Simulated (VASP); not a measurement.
# Li17V4O16F4 (a cell with a defect) (Li_i (8-fold void)) in VASP: single point with PBEsol

Aim: the single point of Li17V4O16F4 (a cell with a defect) (Li_i (8-fold void)) with PBEsol.

Everything below comes from runs of VASP 6.6.1. Logs are shortened: lines on timing, memory, paths and dates and some standing lists are left out, and cuts for length are marked.

## 1. The cell of the first run

The cell holds a defect, 41 atoms: a = 5.935 Å, b = 8.459 Å, c = 8.794 Å, α = 90.00°, β = 90.26°, γ = 90.00°.

## 2. Single point, PBEsol, collinear spin, ferromagnetic start

File INCAR:

```
SYSTEM = Li17V4O16F4
  PREC = Accurate
  ENCUT = 520
  EDIFF = 1E-7
  ISMEAR = -1
  SIGMA = 0.01
  LREAL = Auto
  LASPH = .TRUE.
  NELM = 150
  ALGO = Normal
  ISIF = 2
  LWAVE = .FALSE.
  LCHARG = .FALSE.
  ISPIN = 2
  MAGMOM = 0 0 0 0 0 0 0 0 0 0 0 0 0 0 0 0 0 0.22 0.15 0.2 0.2 0 0 0 0 0 0 0 0 0 0 0 0 0 0 0 0 0 0 0 0
  LORBIT = 11
  NUPDOWN = 1.0
  LMAXMIX = 4
  GGA = PS
  NBANDS = 144
  KPAR = 2
  NCORE = 2
```

File KPOINTS:

```
Automatic mesh
0
Gamma
  2 2 2
  0.5 0.5 0.5
```

File POSCAR:

```
Li17V4O16F4
1.0
    5.9349410053      0.0000000000      0.0230532042
    0.0000000000      8.4593796284      0.0000000000
   -0.0738356849      0.0000000000      8.7933218294
Li V O F
17 4 16 4
Direct
    0.2409315015      0.8874896143      0.4212629076
    0.7359725525      0.3923404052      0.4139112256
    0.0543091310      0.8390527158      0.7245645461
    0.5796080659      0.3267564969      0.7497278226
    0.2793380797      0.7396584714     -0.0502721239
    0.8452381849      0.3027204069      0.0382039637
    0.3466681233      0.1973326179      0.5423322295
    0.8505851822      0.6363836092      0.5751615215
    0.2594881481      0.1079571256      0.9266499886
    0.7529729476      0.6201782116      0.9253447121
    0.3456810916      0.3859627113      0.0428580690
    0.8347995690      0.9038589612      0.0232660581
    0.0658475726      0.1823995036      0.2524874669
    0.5349905852      0.6825840236      0.2182798162
    0.3404429006      0.6102377209      0.5275183994
    0.8390992827      0.1249169428      0.5478398193
    0.7645769017      0.8213507494      0.3939391351
    0.0371823939      0.5926610230      0.2248210685
    0.5590258261      0.0907253835      0.2380623293
    0.0746097308      0.4192508025      0.7373810952
    0.5514990220      0.9090768649      0.7155771357
    0.3187335382      0.4104495579      0.6352244290
    0.7925030028      0.8878864782      0.6055216828
    0.1021521922      0.3120511463      0.9001239463
    0.5853539119      0.8149083643      0.8862870941
    0.5007960871      0.8981839503      0.2849409537
    0.9507642738      0.4018295586      0.2419716446
    0.3363125611      0.8204001428      0.6210123515
    0.8563574824      0.3528435892      0.6250864843
    0.0711258136      0.6819913104      0.4009855256
    0.5989952593      0.1909234555      0.4052626961
    0.4887019852      0.1045327299      0.7397202725
    1.0100280484      0.6139334367      0.7761496538
    0.2816251491      0.5967252351      0.1211331666
    0.8044896382      0.0965929898      0.1368685036
    0.3454586126      0.1747273129      0.1353628999
    0.8353347258      0.6971314846      0.1296553879
    0.1036091801      0.9182722095      0.9145824115
    0.6210632150      0.4188820817      0.9394256134
    0.1109597951      0.0895440122      0.4427918825
    0.6193955976      0.6050588895      0.4255031573
```

Potentials or basis: VASP PAW PBE potentials, release 64 (Li_sv, V_sv, O, F).

Command:

```bash
$ cat potpaw_PBE.64/Li_sv/POTCAR potpaw_PBE.64/V_sv/POTCAR potpaw_PBE.64/O/POTCAR potpaw_PBE.64/F/POTCAR > POTCAR
$ mpirun -np 4 vasp_std > vasp.out
```

OUTCAR:

```text
SYSTEM = Li17V4O16F4
   PREC = Accurate
   ENCUT = 520
   EDIFF = 1E-7
   ISMEAR = -1
   LREAL = Auto
   LASPH = .TRUE.
   NELM = 150
   ISIF = 2
   ISPIN = 2
   LORBIT = 11
   NUPDOWN = 1.0
   GGA = PS

 ion  position               nearest neighbor table
   1  0.241  0.887  0.421-  40 1.89  28 1.93  26 1.96  30 2.02  15 2.59
   2  0.736  0.392  0.414-  31 1.89  41 1.93  27 1.98  29 2.01   8 2.59
   3  0.054  0.839  0.725-  38 1.82  23 1.91  28 1.92  33 1.98   8 2.47   5 2.53
   4  0.580  0.327  0.750-  39 1.86  32 1.96  22 1.97  29 1.99   7 2.53
   5  0.279  0.740  0.950-  38 1.86  34 1.93  25 2.01   3 2.53
   6  0.845  0.303  0.038-  39 1.87  24 1.96  35 1.96  27 2.07  13 2.51
   7  0.347  0.197  0.542-  40 1.88  31 1.93  22 1.99  32 2.08   4 2.53
   8  0.851  0.636  0.575-  41 1.92  33 2.01  30 2.06  23 2.17  17 2.29   3 2.47   2 2.59  20 2.68

   9  0.259  0.108  0.927-  38 1.86  24 1.98  36 1.98  32 2.14
  10  0.753  0.620  0.925-  39 1.88  25 1.95  37 1.97  33 2.02  12 2.59
  11  0.346  0.386  0.043-  39 1.89  34 1.95  36 1.96  24 2.01
  12  0.835  0.904  0.023-  38 1.87  35 1.92  37 1.98  25 2.05  10 2.59
  13  0.066  0.182  0.252-  40 1.87  36 1.96  27 1.98  35 1.99   6 2.51
  14  0.535  0.683  0.218-  34 1.87  26 1.93  37 1.95  41 2.00  17 2.37
  15  0.340  0.610  0.528-  41 1.89  22 1.94  28 1.96  30 2.04   1 2.59
  16  0.839  0.125  0.548-  40 1.89  31 1.97  29 2.05  23 2.09
  17  0.765  0.821  0.394-  26 1.94  23 1.95  41 2.04  30 2.17   8 2.29  14 2.37
  18  0.037  0.593  0.225-  27 1.70  37 1.71  34 1.72  30 1.73
  19  0.559  0.091  0.238-  36 1.71  35 1.71  31 1.71  26 1.72
  20  0.075  0.419  0.737-  24 1.70  22 1.71  29 1.72  33 1.73   8 2.68
  21  0.551  0.909  0.716-  28 1.70  32 1.71  25 1.71  23 1.74
  22  0.319  0.410  0.635-  20 1.71  15 1.94   4 1.97   7 1.99
  23  0.793  0.888  0.606-  21 1.74   3 1.91  17 1.95  16 2.09   8 2.17
  24  0.102  0.312  0.900-  20 1.70   6 1.96   9 1.98  11 2.01
  25  0.585  0.815  0.886-  21 1.71  10 1.95   5 2.01  12 2.05
  26  0.501  0.898  0.285-  19 1.72  14 1.93  17 1.94   1 1.96
  27  0.951  0.402  0.242-  18 1.70  13 1.98   2 1.98   6 2.07
  28  0.336  0.820  0.621-  21 1.70   3 1.92   1 1.93  15 1.96
  29  0.856  0.353  0.625-  20 1.72   4 1.99   2 2.01  16 2.05
  30  0.071  0.682  0.401-  18 1.73   1 2.02  15 2.04   8 2.06  17 2.17
  31  0.599  0.191  0.405-  19 1.71   2 1.89   7 1.93  16 1.97
  32  0.489  0.105  0.740-  21 1.71   4 1.96   7 2.08   9 2.14
  33  0.010  0.614  0.776-  20 1.73   3 1.98   8 2.01  10 2.02
  34  0.282  0.597  0.121-  18 1.72  14 1.87   5 1.93  11 1.95
  35  0.804  0.097  0.137-  19 1.71  12 1.92   6 1.96  13 1.99
  36  0.345  0.175  0.135-  19 1.71  13 1.96  11 1.96   9 1.98
  37  0.835  0.697  0.130-  18 1.71  14 1.95  10 1.97  12 1.98
  38  0.104  0.918  0.915-   3 1.82   9 1.86   5 1.86  12 1.87
  39  0.621  0.419  0.939-   4 1.86   6 1.87  10 1.88  11 1.89
  40  0.111  0.090  0.443-  13 1.87   7 1.88   1 1.89  16 1.89
  41  0.619  0.605  0.426-  15 1.89   8 1.92   2 1.93  14 2.00  17 2.04

  LATTYP: Found a simple monoclinic cell.
 ALAT       =     5.9349857781
 B/A-ratio  =     1.4253411793
 C/A-ratio  =     1.4816601327
 COS(beta)  =    -0.0045122788

  Lattice vectors:

 A1 = (   5.9349410053,   0.0000000000,   0.0230532042)
 A2 = (   0.0000000000,   8.4593796284,   0.0000000000)
 A3 = (  -0.0738356849,   0.0000000000,   8.7933218294)

Analysis of symmetry for initial positions (statically):
=====================================================================
 Subroutine PRICEL returns:
 Original cell was already a primitive cell.

 Routine SETGRP: Setting up the symmetry group for a
 simple monoclinic supercell.

 Subroutine GETGRP returns: Found  1 space group operations
 (whereof  1 operations were pure point group operations)
 out of a pool of  4 trial point group operations.

The static configuration has the point symmetry C_1 .

Analysis of symmetry for dynamics (positions and initial velocities):
=====================================================================
 Subroutine PRICEL returns:
 Original cell was already a primitive cell.

 Routine SETGRP: Setting up the symmetry group for a
 simple monoclinic supercell.

 Subroutine GETGRP returns: Found  1 space group operations
 (whereof  1 operations were pure point group operations)
 out of a pool of  4 trial point group operations.
[... 156 lines left out ...]
   total plane-waves  NPLWV = 215040
   dimension x,y,z NGX =    48 NGY =   64 NGZ =   70
   dimension x,y,z NGXF=    96 NGYF=  128 NGZF=  140
   ions per type =              17   4  16   4
   NGX,Y,Z   is equivalent  to a cutoff of  13.45, 12.58, 13.23 a.u.
   NGXF,Y,Z  is equivalent  to a cutoff of  26.89, 25.15, 26.47 a.u.
 SYSTEM =  Li17V4O16F4
   PREC   = accura    normal or accurate (medium, high low for compatibility)
   ISTART =      0    job   : 0-new  1-cont  2-samecut
   ICHARG =      2    charge: 1-file 2-atom 10-const
   ISPIN  =      2    spin polarized calculation?
   LNONCOLLINEAR =      F non collinear calculations
   LSORBIT =      F    spin-orbit coupling
   LASPH  =      T    aspherical Exc in radial PAW
   ENCUT  =  520.0 eV  38.22 Ry    6.18 a.u.  11.04 15.73 16.35*2*pi/ulx,y,z
   NELM   =    150;   NELMIN=  2; NELMDL= -5     # of ELM steps
   EDIFF  = 0.1E-06   stopping-criterion for ELM
   LREAL  =      T    real-space projection
   EDIFFG = 0.1E-05   stopping-criterion for IOM
   NSW    =      0    number of steps for IOM
   IBRION =     -1    ionic relax: 0-MD 1-quasi-New 2-CG
   NFREE  =      0    steps in history (QN), initial steepest desc. (CG)
   ISIF   =      2    stress and relaxation
   ISYM   =      2    0-nonsym 1-usesym 2-fastsym
   POTIM  = 0.5000    time-step for ionic-motion
   TEBEG  =    0.0;   TEEND  =   0.0 temperature during run
   PSTRESS=    0.0 pullay stress
   NELECT =     227.0000    total number of electrons
   NUPDOWN=       1.0000    fix difference up-down
   EMIN   =  10.00;   EMAX   =-10.00  energy-range for DOS
   EFERMI =   0.00;   METHOD = LEGACY
   ISMEAR =    -1;   SIGMA  =   0.01  broadening in eV -4-tet -1-fermi 0-gaus
   EFERMI_NEDOS =   21; number of points for ismear=-14 and -15
   IALGO  =     38    algorithm
   IMIX   =      4    mixing-type and parameters
     AMIX     =   0.40;   BMIX     =  1.00
     AMIX_MAG =   1.60;   BMIX_MAG =  1.00
  volume/ion in A,a.u.               =      10.77        72.67
  Fermi-wavevector in a.u.,A,eV,Ry     =   1.311524  2.478420 23.403301  1.720094
  Thomas-Fermi vector in A             =   2.441979
   LORBIT       =     11    0 simple, 1 ext, 2 COOP (PROOUT), +10 PAW based schemes
   GGA     = PS    functional components
   LHFCALC =     F    Hartree Fock is set to
   AEXX    =    0.0000 exact exchange contribution
   IVDW    =     0    specifies the selected vdW correction
   LEPSILON=     F    determine dielectric tensor
   LRPA    =     F    only Hartree local field effects (RPA)
 spin polarized calculation
  energy-cutoff  :      520.00
  volume of cell :      441.49
 maximum number of plane-waves:     11885
 NGX is ok and might be reduce to    48
   NGX = 23   NGY = 31   NGZ = 33

 number of electron     227.0000043 magnetization       1.0000022

 Free energy of the ion-electron system (eV)
  ---------------------------------------------------
  ext. energy  EPLUGINS =         0.00000000
  ---------------------------------------------------
  free energy    TOTEN  =      -262.00074772 eV

  energy without entropy =     -261.99198581  energy(sigma->0) =     -261.99636677

 E-fermi :   0.5205     XC(G=0):  -9.4071

 val. band max:        4.3883699066   @ k =   0.2500   0.2500  -0.2500
 cond. band min:       4.4095260162   @ k =   0.2500   0.2500  -0.2500
 fundamental gap:      0.0211561096
 Fermi energy:         4.3968850688

 spin component 1

 k-point     1 :       0.2500    0.2500    0.2500
  band No.  band energies     occupation
      1     -62.4184      1.00000
      2     -62.3764      1.00000
      3     -62.3754      1.00000
      4     -62.3753      1.00000
      5     -42.2053      1.00000
      6     -42.0691      1.00000
[... 501 lines left out ...]
    124       5.7582      0.00000
    125       5.7986      0.00000
 Fermi energy:         0.5204712988

 spin component 2

 k-point     1 :       0.2500    0.2500    0.2500
  band No.  band energies     occupation
      1     -62.2222      1.00000
      2     -62.1157      1.00000
      3     -62.1142      1.00000
      4     -62.0879      1.00000
      5     -42.2042      1.00000
      6     -42.0677      1.00000
[... 501 lines left out ...]
    124       5.8518      0.00000
    125       5.8915      0.00000
 [bands above 125 left out]

------------------------ aborting loop because EDIFF is reached ----------------------------------------

  FORCE on cell =-STRESS in cart. coord.  units (eV):
  Direction    XX          YY          ZZ          XY          YZ          ZX
  --------------------------------------------------------------------------------------
  -------------------------------------------------------------------------------------
  Total        7.2855824      4.3601045      6.0808483     -0.0038368     -0.0436180      1.9995250
  in kB       26.4394736     15.8228760     22.0674777     -0.0139239     -0.1582901      7.2563023
  external PRESSURE =      21.4432758 kB  Pullay stress =       0.0000000 kB

 VOLUME and BASIS-vectors are now :
 -----------------------------------------------------------------------------
  energy-cutoff  :      520.00
  volume of cell :      441.49
      direct lattice vectors                 reciprocal lattice vectors
     5.934941005  0.000000000  0.023053204     0.168488176  0.000000000  0.001414760
     0.000000000  8.459379628  0.000000000     0.000000000  0.118211978  0.000000000
    -0.073835685  0.000000000  8.793321829    -0.000441721  0.000000000  0.113718957

 POSITION                                       TOTAL-FORCE (eV/Angst)
 -----------------------------------------------------------------------------------
      1.39881      7.50761      3.70985         0.004321     -0.109939      0.043746
      4.33739      3.31896      3.65662         0.066987     -0.037742      0.013538
      0.26882      7.09787      6.37258        -0.012450     -0.089611     -0.086000
      3.38458      2.76416      6.60596        -0.032724     -0.040363     -0.106394
      1.58773      6.25705      8.35770         0.039725     -0.085476      0.000881
      5.01362      2.56083      0.35543         0.099903      0.000297      0.063729
[... 33 lines left out ...]
      0.62585      0.75749      3.89617         0.002862      0.013102     -0.020368
      3.64466      5.11842      3.75587        -0.032173     -0.016373     -0.007743
 -----------------------------------------------------------------------------------
    total drift:                               -0.010751      0.025521     -0.006091

  FREE ENERGIE OF THE ION-ELECTRON SYSTEM (eV)
  ---------------------------------------------------
  free  energy   TOTEN  =      -262.0007477214 eV

  energy  without entropy=     -261.9919858092  energy(sigma->0) =     -261.99636677

 total charge

# of ion       s       p       d       tot
------------------------------------------
    1        2.025   0.068   0.000   2.093
    2        2.024   0.066   0.000   2.090
    3        2.030   0.079   0.000   2.109
    4        2.024   0.068   0.000   2.092
    5        2.019   0.058   0.000   2.077
    6        2.023   0.065   0.000   2.088
[... 33 lines left out ...]
   40        1.727   4.391   0.000   6.118
   41        1.727   4.390   0.000   6.118
--------------------------------------------------
tot         76.042 100.141  13.457 189.639

 magnetization (x)

# of ion       s       p       d       tot
------------------------------------------
    1        0.000   0.000   0.000   0.001
    2        0.000   0.000   0.000   0.000
    3        0.000   0.001   0.000   0.001
    4        0.000   0.001   0.000   0.001
    5        0.000   0.000   0.000   0.001
    6        0.000   0.000   0.000   0.001
[... 33 lines left out ...]
   40        0.000   0.000   0.000   0.000
   41        0.000  -0.000   0.000   0.000
--------------------------------------------------
tot          0.009   0.003   0.900   0.912
```

Wall time 6.5 min (4 MPI ranks of Intel Xeon 6975P-C (Granite Rapids), shared host); peak memory 0.51 GiB.

What came out:

| Property | Result |
| --- | --- |
| Free energy | -262.0007 eV |
| Largest force | 0.881 eV/Å |
| Net moment | 1.00 μB per cell |
| Site moments | Li +0.00; V +0.26, +0.18, +0.24; O -0.00, +0.00; F +0.00 μB |
| Valence electrons inside the program's atomic spheres | Li 2.09, 2.11, 2.08, 2.10; V 12.25, 12.26; O 5.04, 5.03, 5.05, 5.02; F 6.13, 6.12 |

Forces on the atoms (eV/Å):
```
Li   0.004 -0.110  0.044
Li   0.067 -0.038  0.014
Li  -0.012 -0.090 -0.086
Li  -0.033 -0.040 -0.106
Li   0.040 -0.085  0.001
Li   0.100  0.000  0.064
Li   0.064  0.054  0.088
Li   0.080  0.027  0.032
Li   0.034  0.083 -0.026
Li   0.044  0.092  0.023
Li  -0.107  0.014  0.011
Li  -0.087 -0.087  0.031
Li  -0.040  0.092 -0.074
Li  -0.001  0.021 -0.063
Li  -0.092  0.031  0.037
Li  -0.088  0.019  0.048
Li   0.039 -0.028  0.015
V    0.057 -0.053  0.092
V   -0.085 -0.035  0.032
V   -0.012 -0.028  0.055
V    0.082  0.052  0.040
O    0.698 -0.029 -0.407
O    0.621 -0.066 -0.402
O    0.097 -0.431  0.658
O    0.105 -0.369  0.644
O   -0.096 -0.489  0.154
O   -0.289 -0.830  0.051
O   -0.590 -0.311 -0.395
O   -0.583 -0.208 -0.456
O    0.082  0.410  0.646
O    0.076  0.247  0.474
O   -0.207  0.769  0.097
O   -0.199  0.683  0.134
O    0.763  0.023 -0.422
O    0.547  0.000 -0.344
O   -0.417  0.224 -0.336
O   -0.612  0.466 -0.387
F   -0.007  0.055  0.039
F   -0.011 -0.030  0.009
F    0.003  0.013 -0.020
F   -0.032 -0.016 -0.008
```

Caveat: the k points lie up to 0.53 Å⁻¹ apart; the cutoff is under 1.25 times the usual one of these potentials, so pressure, stress and relaxed cells hold a basis-set (Pulay) error; the PAW data sets were made with another functional, which shifts forces and pressure a little; the total moment is fixed, so each spin has its own Fermi level.
